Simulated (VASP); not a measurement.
# Input and output of a VASP r²SCAN single-point calculation on CaC2 (strained database structure)

INCAR

```
LWAVE = .FALSE.
ALGO = Normal
ISIF = 2
SIGMA = 0.01
IBRION = -1
EDIFF = 1E-7
LCHARG = .TRUE.
ENCUT = 520
ISMEAR = 0
PREC = Accurate
NSW = 0
LELF = .TRUE.
LREAL = .FALSE.
NELM = 120
LASPH = .TRUE.
NBANDS = 16
METAGGA = R2SCAN
```

KPOINTS

```
KPOINTS created by Atomic Simulation Environment
0
Gamma
10 10 10
0 0 0
```

KPOINTS_OPT

```
special points
10
Reciprocal
0.0000000000 0.0000000000 0.0000000000 1
0.0000000000 0.0000000000 0.5000000000 1
0.2500000000 0.2500000000 0.2500000000 1
0.0000000000 0.5000000000 0.0000000000 1
0.5000000000 0.5000000000 -0.5000000000 1
0.3414510410 0.6585489590 -0.3414510410 1
-0.3414510410 0.3414510410 0.3414510410 1
-0.1829020820 0.1829020820 0.5000000000 1
0.5000000000 0.5000000000 -0.1829020820 1
0.3645830000 0.3645830000 -0.3645830000 1
```

POSCAR

```
Ca C
 1.0000000000000000
    -1.9332544022000000    1.9332544022000000    3.1034102233000000
     1.9332544022000000   -1.9332544022000000    3.1034102233000000
     1.9332544022000000    1.9332544022000000   -3.1034102233000000
 Ca  C
   1   2
Cartesian
 -0.0000000000000000 -0.0000000000000000 -0.0000000000000000
  0.0000000000000000 -0.0000000000000000  3.7271585504904778
 -0.0000000000000000  0.0000000000000000  2.4796618961095218
```

VASP ran with the recommended PBE PAW datasets (18 valence electrons in the cell).

Command

```
mpirun -np 1 vasp_std
```

From OUTCAR

```
k-points           NKPTS =    102   k-points in BZ     NKDIM =    102   number of bands    NBANDS=     16

   NELECT =      18.0000    total number of electrons

   dimension x,y,z NGX =    32 NGY =   32 NGZ =   32
   dimension x,y,z NGXF=    64 NGYF=   64 NGZF=   64

  energy-cutoff  :      520.00
  volume of cell :       46.40
      direct lattice vectors                 reciprocal lattice vectors
    -1.933254402  1.933254402  3.103410223     0.000000000  0.258631249  0.161113087
     1.933254402 -1.933254402  3.103410223     0.258631249  0.000000000  0.161113087
     1.933254402  1.933254402 -3.103410223     0.258631249  0.258631249  0.000000000

 k-points in reciprocal lattice and weights: KPOINTS created by Atomic Simulation Env
   0.00000000  0.00000000  0.00000000       0.001
   0.10000000  0.00000000 -0.00000000       0.008
   0.20000000  0.00000000 -0.00000000       0.008
   0.30000000  0.00000000 -0.00000000       0.008
   0.40000000  0.00000000 -0.00000000       0.008
   0.50000000  0.00000000 -0.00000000       0.004
   0.10000000  0.10000000 -0.00000000       0.008
   0.20000000  0.10000000 -0.00000000       0.016
   ...

 E-fermi :   1.3694

 k-point     1 :       0.0000    0.0000    0.0000
  band No.  band energies     occupation
      1     -38.8611      2.00000
      2     -19.0119      2.00000
      3     -19.0119      2.00000
      4     -18.8741      2.00000
      5     -12.2934      2.00000
      6      -1.3745      2.00000
      7      -1.0433      2.00000
      8       0.5091      2.00000
      9       0.5091      2.00000
     10       4.9264      0.00000
     11       4.9264      0.00000
     12       6.5263      0.00000
     13       7.2438      0.00000
     14       8.0571      0.00000
     15      11.7121      0.00000
     16      11.7121      0.00000

 k-point     2 :       0.1000    0.0000   -0.0000
  band No.  band energies     occupation
      1     -38.8600      2.00000
      2     -19.0279      2.00000
      3     -19.0118      2.00000
      4     -18.8797      2.00000
      5     -12.2475      2.00000
      6      -1.7757      2.00000
      7      -0.7122      2.00000
      8       0.3946      2.00000
      9       0.4041      2.00000
     10       5.0183      0.00000
     11       5.0923      0.00000
     12       6.6509      0.00000
     13       7.4871      0.00000
     14       8.2483      0.00000
     15      11.4391      0.00000
     16      11.5600      0.00000

 k-point     3 :       0.2000    0.0000   -0.0000
  band No.  band energies     occupation
      1     -38.8570      2.00000
      2     -19.0711      2.00000
      3     -19.0117      2.00000
      4     -18.8922      2.00000
      5     -12.1264      2.00000
      6      -2.2967      2.00000
      7      -0.4931      2.00000
      8       0.1529      2.00000
      9       0.2475      2.00000
     10       5.3032      0.00000
     11       5.5552      0.00000
     12       7.0119      0.00000
     13       8.1227      0.00000
     14       8.7615      0.00000
     15      10.7585      0.00000
     16      11.0945      0.00000

 k-point     4 :       0.3000    0.0000   -0.0000
  band No.  band energies     occupation
      1     -38.8534      2.00000
      2     -19.1257      2.00000
      3     -19.0116      2.00000
      4     -18.9049      2.00000
      5     -11.9747      2.00000
      6      -2.7524      2.00000
      7      -0.6548      2.00000
      8      -0.1214      2.00000
      9       0.3629      2.00000
     10       5.7807      0.00000
     11       6.2513      0.00000
     12       7.5747      0.00000
     13       8.8329      0.00000
     14       9.4314      0.00000
     15       9.9772      0.00000
     16      10.3312      0.00000

 k-point     5 :       0.4000    0.0000   -0.0000
  band No.  band energies     occupation
      1     -38.8504      2.00000
      2     -19.1699      2.00000
      3     -19.0114      2.00000
      4     -18.9140      2.00000
      5     -11.8498      2.00000
      6      -3.0675      2.00000
      7      -0.8732      2.00000
      8      -0.3216      2.00000
      9       0.5237      2.00000
     10       6.3743      0.00000
     11       7.1117      0.00000
     12       8.1881      0.00000
     13       8.7090      0.00000
     14       9.3633      0.00000
     15       9.9286      0.00000
     16      10.0314      0.00000

 k-point     6 :       0.5000    0.0000   -0.0000
  band No.  band energies     occupation
      1     -38.8493      2.00000
      2     -19.1867      2.00000
      3     -19.0114      2.00000
      4     -18.9173      2.00000
      5     -11.8015      2.00000
      6      -3.1808      2.00000
      7      -0.9582      2.00000
      8      -0.3938      2.00000
      9       0.5866      2.00000
     10       6.7436      0.00000
     11       7.8062      0.00000
     12       8.3039      0.00000
     13       8.4917      0.00000
     14       8.6258      0.00000
     15      10.1716      0.00000
     16      10.2707      0.00000

 k-point     7 :       0.1000    0.1000   -0.0000
  band No.  band energies     occupation
      1     -38.8584      2.00000
      2     -19.0362      2.00000
      3     -19.0225      2.00000
      4     -18.8900      2.00000
      5     -12.1877      2.00000
      6      -2.2406      2.00000
      7      -0.3212      2.00000
      8       0.2825      2.00000
      9       0.2967      2.00000
     10       5.0255      0.00000
     11       5.6654      0.00000
     12       6.7118      0.00000
     13       7.6726      0.00000
     14       8.5322      0.00000
     15      10.8700      0.00000
     16      11.4603      0.00000

 k-point     8 :       0.2000    0.1000   -0.0000
  band No.  band energies     occupation
      1     -38.8553      2.00000
      2     -19.0764      2.00000
      3     -19.0263      2.00000
      4     -18.9026      2.00000
      5     -12.0687      2.00000
      6      -2.6549      2.00000
      7      -0.3854      2.00000
      8       0.0300      2.00000
      9       0.4150      2.00000
     10       5.2826      0.00000
     11       6.3879      0.00000
     12       7.0466      0.00000
     13       8.1312      0.00000
     14       9.1314      0.00000
     15      10.0008      0.00000
     16      11.0655      0.00000

 k-point     9 :       0.3000    0.1000   -0.0000
  band No.  band energies     occupation
      1     -38.8519      2.00000
      2     -19.1280      2.00000
      3     -19.0256      2.00000
      4     -18.9131      2.00000
      5     -11.9350      2.00000
      6      -2.9638      2.00000
      7      -0.6601      2.00000
      8      -0.2493      2.00000
      9       0.6128      2.00000
     10       5.7880      0.00000
     11       7.1084      0.00000
     12       7.6165      0.00000
     13       8.6598      0.00000
     14       9.0395      0.00000
     15       9.8912      0.00000
     16      10.4044      0.00000

 k-point    10 :       0.4000    0.1000   -0.0000
  band No.  band energies     occupation
      1     -38.8493      2.00000
      2     -19.1671      2.00000
      3     -19.0235      2.00000
      4     -18.9190      2.00000
      5     -11.8379      2.00000
      6      -3.1171      2.00000
      7      -0.8857      2.00000
      8      -0.4233      2.00000
      9       0.6832      2.00000
     10       6.4224      0.00000
     11       7.2930      0.00000
     12       8.2017      0.00000
     13       8.5927      0.00000
     14       9.3336      0.00000
     15       9.7269      0.00000
     16      10.2038      0.00000

 k-point    11 :       0.5000    0.1000    0.0000
  band No.  band energies     occupation
      1     -38.8487      2.00000
      2     -19.1790      2.00000
      3     -19.0214      2.00000
      4     -18.9187      2.00000
      5     -11.8160      2.00000
      6      -3.0754      2.00000
      7      -0.9902      2.00000
      8      -0.4435      2.00000
      9       0.6127      2.00000
     10       6.2665      0.00000
     11       7.3670      0.00000
     12       8.5395      0.00000
     13       8.6599      0.00000
     14       9.3096      0.00000
     15       9.9470      0.00000
     16      10.2533      0.00000

 k-point    12 :      -0.4000    0.1000    0.0000
  band No.  band energies     occupation
      1     -38.8503      2.00000
      2     -19.1598      2.00000
      3     -19.0201      2.00000
      4     -18.9116      2.00000
      5     -11.8779      2.00000
      6      -2.8299      2.00000
      7      -0.9690      2.00000
      8      -0.3079      2.00000
      9       0.4370      2.00000
     10       5.4929      0.00000
     11       7.2469      0.00000
     12       8.3394      0.00000
     13       8.7113      0.00000
     14       9.3851      0.00000
     15      10.1583      0.00000
     16      10.4701      0.00000

 ...

  Total        0.2242025      0.2242025      2.7961647      0.0000000      0.0000000      0.0000000
  in kB        7.7423672      7.7423672     96.5597497      0.0000000      0.0000000      0.0000000
  external PRESSURE =      37.3481614 kB  Pullay stress =       0.0000000 kB

 POSITION                                       TOTAL-FORCE (eV/Angst)
 -----------------------------------------------------------------------------------
      0.00000      0.00000      0.00000         0.000000      0.000000      0.000000
      0.00000      0.00000      3.72716        -0.000000     -0.000000      0.151947
      0.00000      0.00000      2.47966        -0.000000     -0.000000     -0.151947
 -----------------------------------------------------------------------------------
    total drift:                               -0.000000     -0.000000      0.000000

  FREE ENERGIE OF THE ION-ELECTRON SYSTEM (eV)
  ---------------------------------------------------
  free  energy   TOTEN  =       -27.2866910974 eV

  energy  without entropy=      -27.2866910974  energy(sigma->0) =      -27.28669110
```

```yaml
gap_between_bands_v_and_c: 1.64 eV
least_direct_gap: 2.75 eV
pressure: 3.7 GPa
largest_force: 0.15 eV/Å
```

Band v is the last that the valence electrons fill when counted band by band, and c is the next.

The run took about 2.7 min on one core of a shared host (Intel Xeon Platinum 8488C) and held 0.26 GiB at most.
